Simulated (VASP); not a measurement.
EuZn2P2, 5 atoms in the cell. The structure is trigonal, space group P-3m1 (No. 164). Conventional cell: a = 4.064 Å, b = 4.064 Å, c = 6.911 Å, α = 90.00°, β = 90.00°, γ = 120.00°. Around Eu (site symmetry -3m) lie 6 P at 3.00 Å. Zn (site symmetry 3m) is surrounded by 4 P at 2.44 to 2.51 Å. P (site symmetry 3m) is surrounded by 4 Zn at 2.44 to 2.51 Å. The cell is a database's computed one.

| Property | Result |
| --- | --- |
| Program | VASP 6.6.1 |
| Task | single point |
| Functional | PBE |
| Potentials or basis | VASP PAW PBE potentials, release 64 (Eu, Zn, P) |
| Cutoff | 520 eV |
| k mesh | 8 × 8 × 4 |
| Occupations | gaussian, width 0.015 eV |
| Spin | collinear spin, ferromagnetic start |
| Starting moments | [7.0, 0.0, 0.0, 0.0, 0.0] μB |
| Further INCAR settings | ALGO = Fast; EDIFF = 1e-07; NBANDS = 38 |

Potentials or basis: VASP PAW PBE potentials, release 64 (Eu, Zn, P).

Command:

```bash
$ cat potpaw_PBE.64/Eu/POTCAR potpaw_PBE.64/Zn/POTCAR potpaw_PBE.64/P/POTCAR > POTCAR
$ mpirun -np 1 vasp_std > vasp.out
```

Hardware: 1 thread of AMD EPYC 9R45 96-Core Processor (Zen 5) (shared host).

Task: Estimate the wall time of this run.

Result: Run time: 11 min on 1 thread of AMD EPYC 9R45 96-Core Processor (Zen 5), on a shared host, peak memory 0.38 GiB. Counts: scf iterations 52, k points 35.
